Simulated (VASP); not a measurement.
# SiC2N4 (P1) in VASP: notebook

The runs below take SiC2N4 through single point, with PBEsol.

Everything below comes from runs of VASP 6.6.1. Logs are shortened: lines on timing, memory, paths and dates and some standing lists are left out, and cuts for length are marked.

## 1. The cell of the first run

The typed cell holds 28 atoms: a = 9.524 Å, b = 9.524 Å, c = 9.524 Å, α = 60.00°, β = 60.00°, γ = 60.00°.

## 2. Single point, PBEsol

Input file INCAR:

```
SYSTEM = SiC2N4
PREC = Accurate
ENCUT = 520
EDIFF = 1E-6
ISMEAR = -1
SIGMA = 0.0259
LREAL = Auto
LASPH = .True.
NELM = 120
ALGO = Normal
ISIF = 2
LWAVE = .False.
LCHARG = .False.
GGA = PS
NBANDS = 84
GGA_COMPAT = .False.
ISYM = -1
```

Input file KPOINTS:

```
explicit points
4
Reciprocal
  0.25000000   0.25000000   0.25000000 2
  0.25000000   0.25000000   0.75000000 2
  0.25000000   0.75000000   0.25000000 2
  0.25000000   0.75000000   0.75000000 2
```

Input file POSCAR:

```
SiC2N4
1.0
   -6.7343633169      6.7343633169      0.0000000000
    0.0000000000      6.7343633169     -6.7343633169
   -6.7343633169      0.0000000000     -6.7343633169
Si C N
4 8 16
Direct
   -0.0146560254      0.0895275428     -0.0280566983
    0.6149813732      0.4484217524      0.4139565789
    0.7380147560      0.8309531632      0.7208135753
    0.3582279997      0.1965852506      0.1687452023
    0.8733271763      0.9591531071      0.3518536777
    0.4901580661      0.3407761643      0.7750200360
    0.3712713262      0.9769216020      0.8400310072
    0.9893829136      0.3124189921      0.2795517425
    0.8502070991      0.4585785403      0.8684921239
    0.5114135276      0.8246701639      0.2768704942
    0.8611409464      0.9526970403      0.8567740896
    0.4773938305      0.3299392081      0.2961805602
    0.9105572734      1.0090087482      0.1968016036
    0.5389078862      0.4079292089      0.6186497972
    0.5256562994      0.9428563921      0.7748970845
    0.1421873093      0.2606512179      0.2173403678
    0.9224335260      0.3047412804      0.9170719204
    0.5674528267      0.6708893309      0.3254437572
    0.8263201342      0.8871687966      0.7992525420
    0.4118262365      0.2836809376      0.2505878315
    0.2179849721      1.0308208324      0.8836943776
    0.8412763365      0.3784995522      0.3359428937
    0.8381901502      0.8771727515      0.5095901184
    0.4558836308      0.2685974776     -0.0691425422
    0.8893860812      1.0276028593      0.9076520990
    0.5542959036      0.3788356642      0.3289460185
    0.7754112385      0.6143284532      0.8242012999
    0.4552247712     -0.0193852030      0.2360635928
```

Potentials or basis: VASP PAW PBE potentials, release 64 (Si, C, N).

Command:

```sh
> cat potpaw_PBE.64/Si/POTCAR potpaw_PBE.64/C/POTCAR potpaw_PBE.64/N/POTCAR > POTCAR
> mpirun -np 1 vasp_std > vasp.out
```

OUTCAR:

```text
SYSTEM = SiC2N4
   PREC = Accurate
   ENCUT = 520
   EDIFF = 1E-6
   ISMEAR = -1
   LREAL = Auto
   LASPH = .True.
   NELM = 120
   ISIF = 2
   GGA = PS
   ISYM = -1

 ion  position               nearest neighbor table
   1  0.985  0.090  0.972-  17 1.69  25 1.74  13 1.75  21 1.82
   2  0.615  0.448  0.414-  14 1.61  26 1.68  18 1.74  22 1.76
   3  0.738  0.831  0.721-  23 1.66  15 1.69  27 1.71  19 1.74
   4  0.358  0.197  0.169-  28 1.69  16 1.70  20 1.74  24 1.86
   5  0.873  0.959  0.352-  13 1.21  23 1.25
   6  0.490  0.341  0.775-  14 1.22  24 1.23
   7  0.371  0.977  0.840-  21 1.19  15 1.21
   8  0.989  0.312  0.280-  22 1.17  16 1.19
   9  0.850  0.459  0.868-  17 1.21  27 1.23
  10  0.511  0.825  0.277-  18 1.20  28 1.22
[... 16 lines left out ...]
  27  0.775  0.614  0.824-   9 1.23   3 1.71
  28  0.455  0.981  0.236-  10 1.22   4 1.69

IMPORTANT INFORMATION: All symmetrisations will be switched off!
NOSYMM: (Re-)initialisation of all symmetry stuff for point group C_1.

----------------------------------------------------------------------------------------

                                     Primitive cell

  volume of cell :     610.8290

  direct lattice vectors                    reciprocal lattice vectors
    -6.734363317  6.734363317  0.000000000    -0.074246068  0.074246068  0.074246068
     0.000000000  6.734363317 -6.734363317     0.074246068  0.074246068 -0.074246068
    -6.734363317  0.000000000 -6.734363317    -0.074246068 -0.074246068 -0.074246068

  length of vectors
     9.523827937  9.523827937  9.523827937     0.128597963  0.128597963  0.128597963

  position of ions in fractional coordinates (direct lattice)
     0.985343975  0.089527543  0.971943302
     0.614981373  0.448421752  0.413956579
     0.738014756  0.830953163  0.720813575
     0.358228000  0.196585251  0.168745202
     0.873327176  0.959153107  0.351853678
     0.490158066  0.340776164  0.775020036
[... 20 lines left out ...]
     0.775411238  0.614328453  0.824201300
     0.455224771  0.980614797  0.236063593

  ion indices of the primitive-cell ions
   primitive index   ion index
                 1           1
                 2           2
                 3           3
                 4           4
                 5           5
                 6           6
[... 20 lines left out ...]
                27          27
                28          28

----------------------------------------------------------------------------------------

 KPOINTS: explicit points

Read explicit list of k-points.

 Found      4 k-points:

 Following reciprocal coordinates:
            Coordinates               Weight
  0.250000  0.250000  0.250000      0.250000
  0.250000  0.250000  0.750000      0.250000
  0.250000  0.750000  0.250000      0.250000
  0.250000  0.750000  0.750000      0.250000
   k-points           NKPTS =      4   k-points in BZ     NKDIM =      4   number of bands    NBANDS=     84
   number of dos      NEDOS =    301   number of ions     NIONS =     28
   total plane-waves  NPLWV = 373248
   dimension x,y,z NGX =    72 NGY =   72 NGZ =   72
   dimension x,y,z NGXF=   144 NGYF=  144 NGZF=  144
   ions per type =               4   8  16
   NGX,Y,Z   is equivalent  to a cutoff of  12.57, 12.57, 12.57 a.u.
   NGXF,Y,Z  is equivalent  to a cutoff of  25.14, 25.14, 25.14 a.u.
 SYSTEM =  SiC2N4
   PREC   = accura    normal or accurate (medium, high low for compatibility)
   ISTART =      0    job   : 0-new  1-cont  2-samecut
   ICHARG =      2    charge: 1-file 2-atom 10-const
   ISPIN  =      1    spin polarized calculation?
   LNONCOLLINEAR =      F non collinear calculations
   LSORBIT =      F    spin-orbit coupling
   LASPH  =      T    aspherical Exc in radial PAW
   ENCUT  =  520.0 eV  38.22 Ry    6.18 a.u.  17.71 17.71 17.71*2*pi/ulx,y,z
   NELM   =    120;   NELMIN=  2; NELMDL= -5     # of ELM steps
   EDIFF  = 0.1E-05   stopping-criterion for ELM
   LREAL  =      T    real-space projection
   EDIFFG = 0.1E-04   stopping-criterion for IOM
   NSW    =      0    number of steps for IOM
   IBRION =     -1    ionic relax: 0-MD 1-quasi-New 2-CG
   NFREE  =      0    steps in history (QN), initial steepest desc. (CG)
   ISIF   =      2    stress and relaxation
   ISYM   =     -1    0-nonsym 1-usesym 2-fastsym
   POTIM  = 0.5000    time-step for ionic-motion
   TEBEG  =    0.0;   TEEND  =   0.0 temperature during run
   PSTRESS=    0.0 pullay stress
   NELECT =     128.0000    total number of electrons
   NUPDOWN=      -1.0000    fix difference up-down
   EMIN   =  10.00;   EMAX   =-10.00  energy-range for DOS
   EFERMI =   0.00;   METHOD = LEGACY
   ISMEAR =    -1;   SIGMA  =   0.03  broadening in eV -4-tet -1-fermi 0-gaus
   EFERMI_NEDOS =   21; number of points for ismear=-14 and -15
   IALGO  =     38    algorithm
   IMIX   =      4    mixing-type and parameters
     AMIX     =   0.40;   BMIX     =  1.00
     AMIX_MAG =   1.60;   BMIX_MAG =  1.00
  volume/ion in A,a.u.               =      21.82       147.22
  Fermi-wavevector in a.u.,A,eV,Ry     =   0.972385  1.837541 12.864754  0.945533
  Thomas-Fermi vector in A             =   2.102679
   LORBIT       =      0    0 simple, 1 ext, 2 COOP (PROOUT), +10 PAW based schemes
   GGA     = PS    functional components
   LHFCALC =     F    Hartree Fock is set to
   AEXX    =    0.0000 exact exchange contribution
   IVDW    =     0    specifies the selected vdW correction
   LEPSILON=     F    determine dielectric tensor
   LRPA    =     F    only Hartree local field effects (RPA)
 non-spin polarized calculation
  energy-cutoff  :      520.00
  volume of cell :      610.83
 maximum number of plane-waves:     16443
 NGX is ok and might be reduce to    70
   NGX = 35   NGY = 35   NGZ = 35

 number of electron     127.9999999 magnetization

 Free energy of the ion-electron system (eV)
  ---------------------------------------------------
  ext. energy  EPLUGINS =         0.00000000
  ---------------------------------------------------
  free energy    TOTEN  =      -241.89476514 eV

  energy without entropy =     -241.89476514  energy(sigma->0) =     -241.89476514

 E-fermi :  -1.1859     XC(G=0):  -6.2451

 val. band max:       -1.8439973681   @ k =   0.2500   0.2500   0.2500
 cond. band min:       2.1134487623   @ k =   0.2500   0.2500   0.2500
 fundamental gap:      3.9574461304
 Fermi energy:        -1.1859482665

 k-point     1 :       0.2500    0.2500    0.2500
  band No.  band energies     occupation
      1     -20.0872      2.00000
      2     -20.0105      2.00000
      3     -19.7760      2.00000
      4     -19.7396      2.00000
      5     -19.6771      2.00000
      6     -19.6647      2.00000
[... 68 lines left out ...]
     75       3.5243      0.00000
     76       4.2413      0.00000

 k-point     2 :       0.2500    0.2500    0.7500
  band No.  band energies     occupation
      1     -20.0608      2.00000
      2     -19.9551      2.00000
      3     -19.8144      2.00000
      4     -19.7800      2.00000
      5     -19.7199      2.00000
      6     -19.6800      2.00000
[... 68 lines left out ...]
     75       3.7103      0.00000
     76       3.9186      0.00000

 k-point     3 :       0.2500    0.7500    0.2500
  band No.  band energies     occupation
      1     -20.0577      2.00000
      2     -19.9351      2.00000
      3     -19.8420      2.00000
      4     -19.7988      2.00000
      5     -19.7084      2.00000
      6     -19.6726      2.00000
[... 68 lines left out ...]
     75       3.8648      0.00000
     76       3.8962      0.00000

 k-point     4 :       0.2500    0.7500    0.7500
  band No.  band energies     occupation
      1     -20.0401      2.00000
      2     -19.9320      2.00000
      3     -19.8725      2.00000
      4     -19.8472      2.00000
      5     -19.6754      2.00000
      6     -19.6548      2.00000
[... 68 lines left out ...]
     75       3.9491      0.00000
     76       4.0257      0.00000
 [bands above 76 left out]

------------------------ aborting loop because EDIFF is reached ----------------------------------------

  FORCE on cell =-STRESS in cart. coord.  units (eV):
  Direction    XX          YY          ZZ          XY          YZ          ZX
  --------------------------------------------------------------------------------------
  -------------------------------------------------------------------------------------
  Total      -13.9569617    -16.2888782    -10.4663759      1.2370115      4.3565248     -7.9424419
  in kB      -36.6084924    -42.7250062    -27.4528405      3.2446264     11.4269716    -20.8326734
  external PRESSURE =     -35.5954464 kB  Pullay stress =       0.0000000 kB

 VOLUME and BASIS-vectors are now :
 -----------------------------------------------------------------------------
  energy-cutoff  :      520.00
  volume of cell :      610.83
      direct lattice vectors                 reciprocal lattice vectors
    -6.734363317  6.734363317  0.000000000    -0.074246068  0.074246068  0.074246068
     0.000000000  6.734363317 -6.734363317     0.074246068  0.074246068 -0.074246068
    -6.734363317  0.000000000 -6.734363317    -0.074246068 -0.074246068 -0.074246068

 POSITION                                       TOTAL-FORCE (eV/Angst)
 -----------------------------------------------------------------------------------
    -13.18108      7.23858     -7.14833        -1.000310      0.131860      0.532995
     -6.92924      7.16134     -5.80757         0.877381      3.137864      1.246185
     -9.82428     10.56600    -10.45016        -1.448844      0.040979     -1.054623
     -3.54883      3.73631     -2.46027         0.750830      1.071137      1.075443
     -8.25081     12.34059     -8.82880        -1.091361     -1.958444      0.342801
     -8.52017      5.59581     -7.51418        -1.773280     -1.119348     -0.856975
[... 20 lines left out ...]
    -10.77237      9.35901     -9.68758        -0.446444     -0.256717      0.706480
     -4.65539      9.66947     -8.19355         0.772376      0.491449     -0.544024
 -----------------------------------------------------------------------------------
    total drift:                               -0.006029      0.013266      0.002844

  FREE ENERGIE OF THE ION-ELECTRON SYSTEM (eV)
  ---------------------------------------------------
  free  energy   TOTEN  =      -241.8947651377 eV

  energy  without entropy=     -241.8947651377  energy(sigma->0) =     -241.89476514
```

It took 4.1 min on 1 thread of AMD EPYC 9R45 (Zen 5), shared host; peak memory 0.74 GiB.

Results:

| Quantity | Value |
| --- | --- |
| Free energy | -241.8948 eV |
| Pressure | -3.6 GPa |
| Largest force | 5.157 eV/Å |
| Band gap on the k mesh | 3.96 eV |

Forces on the atoms (eV/Å):
```
Si  -1.000  0.132  0.533
Si   0.877  3.138  1.246
Si  -1.449  0.041 -1.055
Si   0.751  1.071  1.075
C   -1.091 -1.958  0.343
C   -1.773 -1.119 -0.857
C    0.142  0.609  0.575
C   -0.716  0.979  0.536
C    1.049  0.702 -0.857
C    0.271  0.154 -0.646
C    1.635 -1.189  1.681
C   -0.396  1.013  0.051
N    0.074  0.802  0.154
N   -1.055 -1.453 -1.190
N   -0.681  0.314  0.664
N   -2.266  2.042  2.419
N    0.089 -0.295  0.291
N   -0.560 -1.069  1.119
N   -0.972  0.970 -1.328
N   -0.435  0.494 -0.388
N    2.026 -3.017 -2.114
N    2.648 -3.155 -3.102
N    1.915  1.989  0.989
N    0.212 -0.355 -0.805
N   -1.310  1.179 -0.563
N    1.688 -2.252  1.067
N   -0.446 -0.257  0.706
N    0.772  0.491 -0.544
```

Levels at points of the mesh, in eV from the valence-band top:
```tsv
k point	band 62	band 63	band 64	band 65	band 66	band 67
(0.25, 0.25, 0.25)	-0.25	-0.20	0.00	3.96	4.12	4.19
```

Caveat: the cell stands under tension; the atoms stand as in a frame of molecular dynamics; the PAW data sets were made with another functional, which shifts forces and pressure a little; a shifted mesh leaves out Γ, where band edges can lie. A k mesh can miss the band edges.

(Part 1 of 3 ends here.)
